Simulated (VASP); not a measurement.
## MnCuO2 (Crednerite): pressure against volume scale, fitted and tested on a withheld row

The database entry behind the starting cell differs from later determinations by our own check (a about 1 % short, old inner coordinates), so it need not match the best structure at ambient conditions.

System: MnCuO2 (Crednerite), 1 Mn, 1 Cu and 2 O in the cell, space group C2/m. From the study “MnCuO2 (Crednerite): structure and properties in VASP”.

Method: PBEsol, DFT+U (Cu d 5 eV, Mn d 4 eV), spin-polarised from a ferromagnetic start; plane waves and PAW (Mn_pv, Cu, O) (VASP 6.6.1). Settings shared by all rows: PAW datasets (Mn_pv, Cu, O), PAW release PBE 64, 9×9×4 k-mesh, ENCUT 520 eV, ISMEAR 0, SIGMA 0.05 eV, starting moments 3.909 -0.005 -0.017 -0.017 μB. The run is spin-polarised, with a total moment of 4.00 μB a cell. Semilocal functionals usually underestimate gaps. Only the typed magnetic starts were tried, so the magnetic ground state may differ and with it the other results. No search among competing phases was made, and a listed structure need not be the one stable at ambient conditions. All values are for a static lattice at zero temperature.

Computed values, one withheld:

```tsv
volume scale	pressure (GPa)
0.94	11.01
0.96	6.88
0.98	?
1	0.00
1.02	-2.95
1.04	-5.56
1.06	-7.89
```

**Question.** Fit the rows given and predict the pressure at volume scale = 0.98.

**Law.** The bulk modulus is B = −dP/d ln V, and it changes with volume, so the pressure is fitted as a parabola in u = ln(V/1). In symbols, P = c0 + c1 u + c2 u², with pressure in GPa.

**Fit.** Least squares on 6 rows gives c0 = -0.016116, c1 = -155.646 and c2 = 356.57.

```tsv
volume scale	u	computed	fit	computed − fit
0.94	-0.061875	11.01	10.980	0.030
0.96	-0.040822	6.88	6.932	-0.052
1	0	0.00	-0.016	0.016
1.02	0.019803	-2.95	-2.958	0.008
1.04	0.039221	-5.56	-5.572	0.012
1.06	0.058269	-7.89	-7.875	-0.015
```

At V = 1, where u = 0, the slope gives B = −dP/d ln V = 156 GPa. The fit crosses zero pressure at u = -1.0e-4, V = 0.9999.

Shape and fractional positions are held, so this modulus can lie above that of a cell free to relax.

**Prediction.** At volume scale = 0.98, u = -0.020203, so the law predicts 3.274 GPa. The computed value is 3.29 GPa, 0.016 above the prediction (0.5 % of it). The row lies between fitted rows, so this is an interpolation. The miss is smaller than the rms residual of the fit, 0.027.

Measured cost of this study's runs, whether or not they are used above (VASP, SCF, PBEsol+U, spin-polarised, MnCuO2, 4 atoms, k-mesh 9×9×4, cutoff 520 eV): 7 runs, 30 to 33 s each, on 4 MPI ranks of AMD EPYC 9R45 (Zen 5), shared host.

[Lines on the potential files, build, host, timing and source positions are cut from VASP's logs without a mark.]

[Logs are printed without paths, hosts, clocks, repeated set-up lines and the standing remarks that a program may print on its own settings, such as how far it seeks lower states.]

[Hosts, paths, dates, database ids (printed as entryN), source tags and the programs' standing remarks are cut or masked in the printed files.]

[A measured line is paired with the nearest computed mode of its activity, which favours agreement.]

[In band tables of VASP the shares of atoms and orbitals are scaled to a sum of 1 inside the atoms' spheres.]
